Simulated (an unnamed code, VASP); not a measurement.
## Li27F26 (V_F): VASP beside the unnamed code

One calculation is typed for both programs; each brings its own data sets. How far apart do they land? Of the first pair: The structure shown is the start of the unnamed-code relaxation below; VASP solves that cell, so the two are compared at the walk's first step.

Calculated with the unnamed code; plane waves, with VASP 6.6.1 beside it; HSE06.

### 1. The structure

The cell holds 53 atoms: 27 Li and 26 F. Its edges and angles: a = 8.499 Å, b = 8.499 Å, c = 8.499 Å, α = 60.0°, β = 60.0°, γ = 60.0°. It derives from LiF (LiF (Fm-3m)). Nearest the centre at fractional (0.500, 0.500, 0.500): Li17 at 2.20 Å, Li23 at 2.20 Å, Li26 at 2.20 Å, Li18 at 2.20 Å, Li15 at 2.21 Å, Li24 at 2.21 Å, F40 at 2.77 Å, F42 at 2.77 Å. The cell carries charge +1.

Coordinates:

```cif
data_structure
_symmetry_space_group_name_H-M 'P 1'
_symmetry_Int_Tables_number 1
_cell_length_a 8.4993
_cell_length_b 8.4993
_cell_length_c 8.4993
_cell_angle_alpha 60.000
_cell_angle_beta 60.000
_cell_angle_gamma 60.000
_cell_volume 434.14
loop_
_atom_site_label
_atom_site_type_symbol
_atom_site_fract_x
_atom_site_fract_y
_atom_site_fract_z
_atom_site_occupancy
Li1 Li 0.00030 0.99941 0.00092 1
Li2 Li 0.00027 0.99944 0.33396 1
Li3 Li 0.00024 0.99940 0.66791 1
Li4 Li 0.00030 0.33239 0.00096 1
Li5 Li 0.00099 0.33254 0.33401 1
Li6 Li 0.00024 0.33240 0.66795 1
Li7 Li 0.00026 0.66642 0.00087 1
Li8 Li 0.00027 0.66646 0.33388 1
Li9 Li 0.99956 0.66627 0.66786 1
Li10 Li 0.33331 0.99939 0.00098 1
Li11 Li 0.33339 0.00013 0.33402 1
Li12 Li 0.33321 0.99941 0.66796 1
Li13 Li 0.33338 0.33251 0.00163 1
Li14 Li 0.33336 0.33250 0.33403 1
Li15 Li 0.31701 0.31609 0.68419 1
Li16 Li 0.33324 0.66644 0.00095 1
Li17 Li 0.31695 0.68265 0.31772 1
Li18 Li 0.31698 0.68269 0.68419 1
Li19 Li 0.66731 0.99940 0.00089 1
Li20 Li 0.66732 0.99940 0.33390 1
Li21 Li 0.66718 0.99864 0.66784 1
Li22 Li 0.66731 0.33236 0.00094 1
Li23 Li 0.68350 0.31610 0.31773 1
Li24 Li 0.68353 0.31612 0.68417 1
Li25 Li 0.66718 0.66627 0.00023 1
Li26 Li 0.68356 0.68268 0.31764 1
Li27 Li 0.66715 0.66632 0.66780 1
F28 F 0.16660 0.16573 0.16729 1
F29 F 0.16661 0.16574 0.50194 1
F30 F 0.16466 0.16379 0.83655 1
F31 F 0.16658 0.50040 0.16729 1
F32 F 0.17384 0.49939 0.50097 1
F33 F 0.17374 0.49939 0.82745 1
F34 F 0.16464 0.83500 0.16538 1
F35 F 0.17377 0.82587 0.50096 1
F36 F 0.16463 0.83501 0.83653 1
F37 F 0.50126 0.16574 0.16727 1
F38 F 0.50027 0.17298 0.50094 1
F39 F 0.50026 0.17294 0.82737 1
F40 F 0.50023 0.49940 0.17456 1
F41 F 0.50024 0.49939 0.82731 1
F42 F 0.50026 0.82587 0.17446 1
F43 F 0.50026 0.82581 0.50090 1
F44 F 0.49923 0.83305 0.83459 1
F45 F 0.83585 0.16381 0.16538 1
F46 F 0.82674 0.17290 0.50097 1
F47 F 0.83584 0.16380 0.83655 1
F48 F 0.82670 0.49939 0.17449 1
F49 F 0.82668 0.49940 0.50092 1
F50 F 0.83390 0.49838 0.83461 1
F51 F 0.83589 0.83501 0.16531 1
F52 F 0.83390 0.83305 0.49995 1
F53 F 0.83390 0.83303 0.83461 1
```

### 2. The unnamed code: relaxation, HSE06

The unnamed code runs on its PAW soft_1 files.

The two programs are compared at the cell with which this relaxation starts, whose forces are those of its first step.

Contents of input.yaml:

```yaml
crystal:
  checkpoint: "../qp1.relax.run"
  host: checkpoint
total_charge: 1
basis:
  ecutwfc: 420
  xc_grid: 2
hamiltonian:
  xc: hse06
  pseudopotentials: { kind: paw, paw: { folder: soft_1 } }
kpoints:
  mp_grid: { grid: [1, 1, 1] }
scf:
  occupations: { method: fixed }
  max_iter: 60
output:
  forces: true
  charged_corrections:
    epsilon: 2.09
    static_epsilon: 9.46
    defect_position: [0.5, 0.5, 0.5]
relax:
  f_tol: 0.03
  max_steps: 40
  escape_saddle: false
checkpoint:
  read: "../qp1.relax.run"
  write: "../qp1.hrelax.run"
  compress: false
  write_wavefunctions: true
  write_every: 100000
```

Run with:

```
$ dft run input.yaml --threads 4 --pin off --max-ram 14131MiB --backend cpu --events-out ev --progress --plain --runs-dir out
```

Numbers of over 12 decimals in the logs are rounded to 6 here.

Output:

```text
Warning: checkpoint.read: hamiltonian.xc differs: saved pbesol, current hse06; the SCF iterates under this deck's functional from the saved state
crystal.checkpoint: the structure is that of <dir>, a `relax` run, at its step 4: its result, under pbesol at a charge of 1 e; 53 atoms read, 0 with a starting moment; this deck's functional is hse06; crystal.structure_sha256 for this input is
exact exchange: scf.exx.singularity resolves to wigner_seitz, which cuts the screened interaction at the faces of the exchange supercell's Wigner-Seitz cell, so that each pair interacts once, at the shortest of its separations (the periodic images that this leaves out come, for a point-like exchange hole, to about 0.064 eV on a filled level). The cut falls within the interaction's reach, and what an exchange supercel [...]
Engine: dft, aarch64-unknown-linux-gnu
Pseudopotentials: kind: paw
Pseudopotential: Li, paw, valence charge 3, recommended cutoff 420 eV (normal), soft_1/Li.paw
Pseudopotential: F, paw, valence charge 7, recommended cutoff 420 eV (normal), soft_1/F.paw
Functional definition: HSE06
  parameter a = 0.25
  parameter omega = 0.11/bohr
  exchange = pbe_x - a*pbe_x_sr(omega) + a*exact_x_sr(omega)
  correlation = pbe_c
davidson cushion auto → on  (no smearing: the cushion is to keep the highest requested band from converging to the state above it; pin scf.eigensolver.cushion to override)
Crystal: 53 atoms, lattice volume = 434.138 Å³
Basis set: ecut = 420 eV, 8441 PW (Γ), exchange–correlation on 120×120×120 points (8 copies of the dense FFT grid, shifted against one another)
Bands: 184, of which v1, the nominal top of the filled ones, is band 131 counted from 1 (130 counted from 0)
Symmetry: 1 space group operations
Space group: P1 (ITA 1), of the structure as read, at distance tolerance 7.6e-5 Å
k-points: 1
Non-local potential: Li, projectors of the file, l = 0: 3, l = 1: 2, l = 2: 1
Non-local potential: F, projectors of the file, l = 0: 2, l = 1: 2, l = 2: 1
PAW form: soft (Blöchl's): semilocal exchange-correlation on the pseudo side does not see the compensation charge
PAW frozen core: F, regenerated for the run's functional, and the local potential with it (the file was generated under x = pbe(κ = 0.804, μ = 0.219515), c = pbe(β = 0.066725))
PAW one-centre angular grid: Li, 110 points (default); XC on 160 Gauss nodes
PAW one-centre angular grid: F, 110 points (default); XC on 64 Gauss nodes
Initial density: read from a saved state, or passed on in memory by an earlier SCF of this step, an earlier step, the calling program or the single point that the run made first
Initial wavefunctions: pseudopotential atomic-orbital guess
Functional: x = pbe(κ = 0.804, μ = 0.219515), c = pbe(β = 0.066725), warm-up for x = pbe(κ = 0.804, μ = 0.219515) + 0.25 (exact − pbe) at short range (hse, ω = 0.207870 Å⁻¹), c = pbe(β = 0.066725); HSE06 as pw.x's `hse` composes it (authors' and Libxc's form: `xc: wpbeh`)
iter 1 solved again at ethr=2.22e-4 eV; its pass at ethr=1.00e-1 eV (dr2=5.82e-1 eV) is discarded
SCF iter   1: F=—  HF=-26630.925012 eV  |F-HF|=—  |Δ(HF+E_count)|=         —  Δρ=1.50e-2  dr2=5.93e-1  ethr=2.22e-4  ⟨swp⟩=10.0  Hψ=1438  notcnv=0  reapply=1
preconditioner: auto → none  [insulator: Δε(μ)=7.514 eV  Ē_g=20.124 eV  n_scr=112 (ndim 8)  ℏωp=25.7 eV  f_vac=0.026]
SCF iter   2: F=—  HF=-26630.754846 eV  |F-HF|=—  |Δ(HF+E_count)|=   1.70e-1  Δρ=6.06e-3  dr2=7.65e-2  ethr=2.22e-4  ⟨swp⟩=3.0  Hψ=532  notcnv=0
iter 3 solved again at ethr=3.91e-7 eV; its pass at ethr=2.92e-5 eV (dr2=1.02e-3 eV) is discarded
SCF iter   3: F=—  HF=-26630.727708 eV  |F-HF|=—  |Δ(HF+E_count)|=   2.71e-2  Δρ=7.18e-4  dr2=1.05e-3  ethr=3.91e-7  ⟨swp⟩=5.0  Hψ=975  notcnv=0
SCF iter   4: F=—  HF=-26630.726684 eV  |F-HF|=—  |Δ(HF+E_count)|=   1.02e-3  Δρ=1.50e-4  dr2=5.93e-5  ethr=3.91e-7  ⟨swp⟩=4.0  Hψ=522  notcnv=0
[...]
atom  20  F     -0.00142663     0.00144965     0.00153972
  atom  21  Li    -0.00261531     0.00241250    -0.00303478
  atom  22  F      0.00369758    -0.00003938     0.00344964
  atom  23  Li     0.00290690     0.00014358    -0.00324404
  atom  24  F      0.00010801    -0.00419754     0.00426910
  atom  25  Li    -0.00257952    -0.00265930     0.00232753
  atom  26  F      0.00337944     0.00383135     0.00033702
  atom  27  Li     0.00260745     0.00258456     0.00253607
  atom  28  Li     0.00114916     0.00031240    -0.02361988
  atom  29  F     -0.00313716    -0.00319376     0.00036778
  atom  30  Li     0.00288332    -0.00338424    -0.00035223
  atom  31  F     -0.00004336     0.00452560    -0.00474125
  atom  32  Li    -0.00001337    -0.02380044     0.00089715
  atom  33  F     -0.00318455     0.00035398    -0.00349375
  atom  34  Li     0.02369034     0.00001801    -0.00059505
  atom  35  F      0.00164406    -0.00067384    -0.00080391
  atom  36  Li     0.00036807     0.00345261     0.00288244
  atom  37  F      0.02216119    -0.00028371     0.00007581
  atom  38  Li    -0.00320929    -0.00026214     0.00280329
  atom  39  F      0.00427420    -0.00509845     0.00026149
  atom  40  Li     0.00286538    -0.00295742     0.00238859
  atom  41  F     -0.00025767    -0.02282810     0.00046552
  atom  42  Li    -0.00297325     0.00279434    -0.00012128
  atom  43  F      0.00444951     0.00000023    -0.00439401
  atom  44  Li    -0.02396239    -0.00009101     0.00099416
  atom  45  F      0.00011154    -0.00350898    -0.00368108
  atom  46  Li     0.00038634     0.02419035    -0.00005867
  atom  47  F     -0.00110662     0.00140570    -0.00083764
  atom  48  Li     0.00283482     0.00218120    -0.00301444
  atom  49  F      0.00012670    -0.00010720    -0.02291929
  atom  50  Li    -0.00030017    -0.00037599     0.02349759
  atom  51  F     -0.00120275    -0.00087018     0.00184784
  atom  52  Li    -0.00264692    -0.00227134    -0.00305444
  atom  53  F      0.00133380     0.00122737     0.00182985
  max |Σ_I F_I| component: 1.32e-4 eV/Å
--- Charged-cell corrections in eV (Makov–Payne, q = +1.000 e, ε = 9.460) ---
  F (periodic)     = -26629.508485  (uncorrected; the corrections below are reported, never added to it)
  E_corr1          = +0.290309  (monopole, q²α_M/2εL)
  F Makov-Payne    = -26629.218175  (F + E_corr1; no measured alignment; for a localised charge, not one spread in a band: unchecked)
  no potential alignment in this run, which stands beside a crystal: run the host's input off dft write-host-input, and read the two finished runs by dft place-levels (neither reads a slab, a wire or a sheet, whose cell leaves a vacuum)
--- Band table (eV) ---
  k-point 0: bands = [... 127 lower, -0.8834, -0.7754, -0.7753, -0.7752, 8.6266, 11.2872, 12.3671, 12.3673, ... 32 higher]
  guard bands above this table: 17 of the run's 184 bands. The solve was not asked for them (output.publish_guard_bands: true or output.eigenvalues: true publishes all)
--- Relaxed structure (2 steps of the walk, 2 accepted, 0 SCFs on fresh bases) ---
  F+E_penalty+E_count = -26629.50848459 eV   max|allowed force component| = 2.419e-2 eV/Å
  atoms:
    - { symbol: Li, position: [0.000291865, -0.000600376, 0.000922809] }
    - { symbol: F, position: [0.166602, 0.165729, 0.167287] }
    - { symbol: Li, position: [0.000274648, -0.000568805, 0.333915] }
    - { symbol: F, position: [0.166613, 0.165747, 0.501934] }
    - { symbol: Li, position: [0.000254473, -0.000596392, 0.667934] }
    - { symbol: F, position: [0.164637, 0.163769, 0.836569] }
    - { symbol: Li, position: [0.000288733, 0.332361, 0.000957476] }
    - { symbol: F, position: [0.166590, 0.500394, 0.167295] }
    - { symbol: Li, position: [0.000966963, 0.332544, 0.334018] }
    - { symbol: F, position: [0.173919, 0.499395, 0.500971] }
    - { symbol: Li, position: [0.000237167, 0.332367, 0.667985] }
    - { symbol: F, position: [0.173833, 0.499398, 0.827355] }
    - { symbol: Li, position: [0.000265601, 0.666451, 0.000884324] }
    - { symbol: F, position: [0.164629, 0.835012, 0.165349] }
    - { symbol: Li, position: [0.000264715, 0.666488, 0.333850] }
    - { symbol: F, position: [0.173869, 0.825771, 0.500956] }
    - { symbol: Li, position: [-0.000423391, 0.666267, 0.667850] }
    - { symbol: F, position: [0.164624, 0.835019, 0.836547] }
    - { symbol: Li, position: [0.333265, -0.000609084, 0.0009735] }
    - { symbol: F, position: [0.501254, 0.165749, 0.167271] }
    - { symbol: Li, position: [0.333400, 0.000101333, 0.334027] }
    - { symbol: F, position: [0.500273, 0.173059, 0.500942] }
    - { symbol: Li, position: [0.333182, -0.000588625, 0.668002] }
    - { symbol: F, position: [0.500256, 0.173029, 0.827291] }
    - { symbol: Li, position: [0.333382, 0.332523, 0.00160525] }
    - { symbol: F, position: [0.500240, 0.499406, 0.174617] }
    - { symbol: Li, position: [0.333371, 0.332513, 0.334040] }
    - { symbol: Li, position: [0.316809, 0.315896, 0.684389] }
    - { symbol: F, position: [0.500237, 0.499390, 0.827241] }
    - { symbol: Li, position: [0.333211, 0.666468, 0.000941427] }
    - { symbol: F, position: [0.500258, 0.825784, 0.174552] }
    - { symbol: Li, position: [0.316769, 0.682844, 0.317513] }
    - { symbol: F, position: [0.500253, 0.825735, 0.500907] }
    - { symbol: Li, position: [0.316803, 0.682879, 0.684381] }
    - { symbol: F, position: [0.499243, 0.833045, 0.834590] }
    - { symbol: Li, position: [0.667335, -0.000595718, 0.000903562] }
    - { symbol: F, position: [0.835875, 0.163781, 0.165345] }
    - { symbol: Li, position: [0.667346, -0.000596993, 0.333868] }
    - { symbol: F, position: [0.826651, 0.172994, 0.500962] }
    - { symbol: Li, position: [0.667172, -0.00133036, 0.667840] }
    - { symbol: F, position: [0.835862, 0.163775, 0.836561] }
    - { symbol: Li, position: [0.667344, 0.332326, 0.000934808] }
    - { symbol: F, position: [0.826615, 0.499390, 0.174587] }
    - { symbol: Li, position: [0.683699, 0.315913, 0.317516] }
    - { symbol: F, position: [0.826599, 0.499394, 0.500923] }
    - { symbol: Li, position: [0.683724, 0.315931, 0.684375] }
    - { symbol: F, position: [0.833897, 0.498387, 0.834609] }
    - { symbol: Li, position: [0.667171, 0.666267, 0.000259952] }
    - { symbol: F, position: [0.835889, 0.835023, 0.165302] }
    - { symbol: Li, position: [0.683734, 0.682871, 0.317463] }
    - { symbol: F, position: [0.833897, 0.833048, 0.499950] }
    - { symbol: Li, position: [0.667141, 0.666305, 0.667803] }
    - { symbol: F, position: [0.833902, 0.833039, 0.834609] }
```

Run time: 49 s. Hardware: 4 threads of Arm Neoverse V1, shared host; peak memory 0.93 GiB.

### 3. VASP: single point, HSE06, start cell, pair 1

The same cell, functional and mesh now go to VASP, with its own data sets.

Lines of VASP's logs that name or quote its potential files are left out.

The run reads the wave functions of an earlier VASP run, which isn't shown here.

Contents of INCAR:

```
SYSTEM = Li27F26
PREC = Accurate
ENCUT = 650
EDIFF = 1E-06
NELM = 100
ISMEAR = 0
SIGMA = 0.01
LREAL = Auto
ALGO = Normal
LHFCALC = .TRUE.
AEXX = 0.25
GGA = PE
HFSCREEN = 0.208
LASPH = .TRUE.
NELECT = 262
NBANDS = 168
PRECFOCK = Fast
LORBIT = 11
LWAVE = .FALSE.
LCHARG = .FALSE.
ISIF = 2
```

Contents of POSCAR:

```
Li27F26
1.0
    0.0000000000      6.0098815534      6.0098815534
    6.0098815534      0.0000000000      6.0098815534
    6.0098815534      6.0098815534      0.0000000000
Li F
27 26
Direct
    0.0002970940      0.9994093894      0.0009223975
    0.0002703880      0.9994399224      0.3339569977
    0.0002437652      0.9994024841      0.6679103347
    0.0002957629      0.3323909934      0.0009561753
    0.0009885386      0.3325373358      0.3340082466
    0.0002358616      0.3324014762      0.6679483554
    0.0002635659      0.6664221190      0.0008712318
    0.0002711368      0.6664568119      0.3338782108
    0.9995578116      0.6662691210      0.6678591690
    0.3333054041      0.9993926669      0.0009760592
    0.3333921779      0.0001273736      0.3340166494
    0.3332131394      0.9994115525      0.6679616669
    0.3333771194      0.3325108793      0.0016306478
    0.3333585666      0.3325009790      0.3340311256
    0.3170129033      0.3160857636      0.6841881930
    0.3332400950      0.6664351809      0.0009498523
    0.3169535844      0.6826544689      0.3177234831
    0.3169844502      0.6826948191      0.6841875274
    0.6673129852      0.9994014857      0.0008946932
    0.6673213880      0.9993992394      0.3338981779
    0.6671833653      0.9986407386      0.6678444432
    0.6673054143      0.3323608764      0.0009433630
    0.6834996603      0.3161040668      0.3177313867
    0.6835345195      0.3161217876      0.6841734672
    0.6671779576      0.6662697866      0.0002343640
    0.6835567329      0.6826825061      0.3176395380
    0.6671471749      0.6663193716      0.6678039266
    0.1665994564      0.1657260615      0.1672884883
    0.1666070273      0.1657434495      0.5019370970
    0.1646640605      0.1637881697      0.8365450226
    0.1665795725      0.5003956356      0.1672947280
    0.1738414461      0.4993877955      0.5009736836
    0.1737444392      0.4993924545      0.8274488367
    0.1646440934      0.8350012318      0.1653783841
    0.1737678173      0.8258706858      0.5009619530
    0.1646340267      0.8350064732      0.8365331255
    0.5012600454      0.1657409537      0.1672701019
    0.5002737530      0.1729762876      0.5009376596
    0.5002630207      0.1729409292      0.8273731280
    0.5002304078      0.4994039356      0.1745576000
    0.5002357323      0.4993904578      0.8273112300
    0.5002631039      0.8258711850      0.1744621738
    0.5002556162      0.8258102853      0.5008953959
    0.4992324680      0.8330480319      0.8345879957
    0.8358535780      0.1638067225      0.1653754722
    0.8267434983      0.1728981663      0.5009728517
    0.8358385195      0.1637978205      0.8365475185
    0.8267038969      0.4993876291      0.1744945372
    0.8266783556      0.4993981950      0.5009173597
    0.8338974663      0.4983790402      0.8346087948
    0.8358860246      0.8350079707      0.1653079168
    0.8339025413      0.8330452864      0.4999458764
    0.8338972167      0.8330326406      0.8346080460
```

Contents of KPOINTS:

```
Automatic mesh
0
Gamma
1 1 1
0 0 0
```

PAW data sets: Li_sv and F (PBE family, release 64).

Run with:

```
$ export OMP_NUM_THREADS=3
$ mpirun -np 1 vasp_gam
```

Output:

```text
[banner, memory and clock lines left out]
running    1 mpi-ranks, on    1 nodes
[...]
Offloading initialized ...    1 GPUs detected
[...]
LDA part: xc-table for (Slater+PW92), standard interpolation
 found WAVECAR, reading the header
 POSCAR, INCAR and KPOINTS ok, starting setup
[...]
reading WAVECAR
 the WAVECAR file was read successfully
 initial charge from wavefunction
 entering main loop
       N       E                     dE             d eps       ncg     rms          rms(c)
DAV:   1    -0.302392473959E+03   -0.30239E+03   -0.44634E+00   368   0.840E+00    0.154E+00
DAV:   2    -0.302426146337E+03   -0.33672E-01   -0.48365E-01   480   0.186E+00    0.953E-01
DAV:   3    -0.302411373954E+03    0.14772E-01   -0.39432E-02   440   0.589E-01    0.616E-01
DAV:   4    -0.302408698338E+03    0.26756E-02   -0.43157E-03   432   0.157E-01    0.405E-01
[...]
DAV:  11    -0.302406769493E+03   -0.18645E-05   -0.17067E-06   272   0.528E-03    0.978E-03
DAV:  12    -0.302406770993E+03   -0.14998E-05   -0.89352E-07   248   0.371E-03    0.598E-03
DAV:  13    -0.302406771976E+03   -0.98365E-06   -0.50795E-07   240   0.256E-03
   1 F= -.30240677E+03 E0= -.30240677E+03  d E =-.538250E-88
```

From OUTCAR (step 3):

```text
  Total       -6.8689647     -6.8918137     -6.8492845      0.0912766      0.1213716      0.1082133
  in kB      -25.3497764    -25.4341000    -25.2771469      0.3368546      0.4479195      0.3993590
  external PRESSURE =     -25.3536744 kB  Pullay stress =       0.0000000 kB

 POSITION                                       TOTAL-FORCE (eV/Angst)
 -----------------------------------------------------------------------------------
      6.01188      0.00733      6.00812        -0.001142     -0.004601      0.001017
      8.01356      2.00867      6.00814        -0.004303     -0.009034      0.000582
     10.02035      4.01553      6.00776         0.002551      0.002431      0.001032
      2.00338      0.00752      1.99941        -0.003243     -0.004147     -0.002363
      4.00586      2.01329      2.00445         0.001058     -0.002971     -0.002060
      6.01198      4.01571      1.99911        -0.000637      0.001795     -0.002285
      4.01035      0.00682      4.00670         0.002333     -0.002690      0.002668
      6.01190      2.00820      4.00696        -0.001654     -0.007579      0.001083
      8.01795     10.02098     10.01142        -0.004067     -0.001983      0.003481
      6.01210      2.00899      8.00936        -0.002442     -0.007808     -0.001535
      2.00817      4.01105      2.00441        -0.005517     -0.002256     -0.002388
     10.02072      6.01694      8.00892         0.001052     -0.002362     -0.000830
      2.00815      2.01336      4.00191        -0.002890     -0.002680      0.002917
      4.00578      4.01093      4.00174         0.002209     -0.001862      0.005587
[...]
-----------------------------------------------------------------------------------
    total drift:                               -0.030979     -0.126970      0.027060

  FREE ENERGIE OF THE ION-ELECTRON SYSTEM (eV)
  ---------------------------------------------------
  free  energy   TOTEN  =      -302.4067719762 eV

  energy  without entropy=     -302.4067719762  energy(sigma->0) =     -302.40677198

[... 3 further parts left out ...]
[key lines of the parts left out:]
E-fermi :  -2.6005
```

The run ends at a pressure of -2.54 GPa, with forces up to 0.025 eV/Å.

### 4. Comparison

Known differences besides the potentials themselves: exact exchange at q = 0 is treated differently, which shows on coarse meshes; VASP keeps PBE cores, the unnamed code makes them for the functional; fixed occupations in the unnamed code, narrow Gaussian smearing in VASP; the cutoff is 420 eV in the unnamed code and 650 eV in VASP (PREC = Accurate, projectors in real space); VASP takes a coarser grid for exact exchange (PRECFOCK = Fast). Total energies have different zeros and are not compared.

The largest component of a force difference here is 29 meV/Å. The cell carries a charge of +1 e against a uniform background, so its pressure also hangs on how the neutralising background is counted, and in a defect's cell a gap may be the spacing between its levels.

[end of part 1 of 2]

[Lines on the potential files, build, host, timing and source positions are cut from VASP's logs without a mark.]

[Logs are printed without paths, hosts, clocks, repeated set-up lines and the standing remarks that a program may print on its own settings, such as how far it seeks lower states.]

[Hosts, paths, dates, database ids (printed as entryN), source tags and the programs' standing remarks are cut or masked in the printed files.]

[VASP runs that did not converge can be left out without a line of their own.]
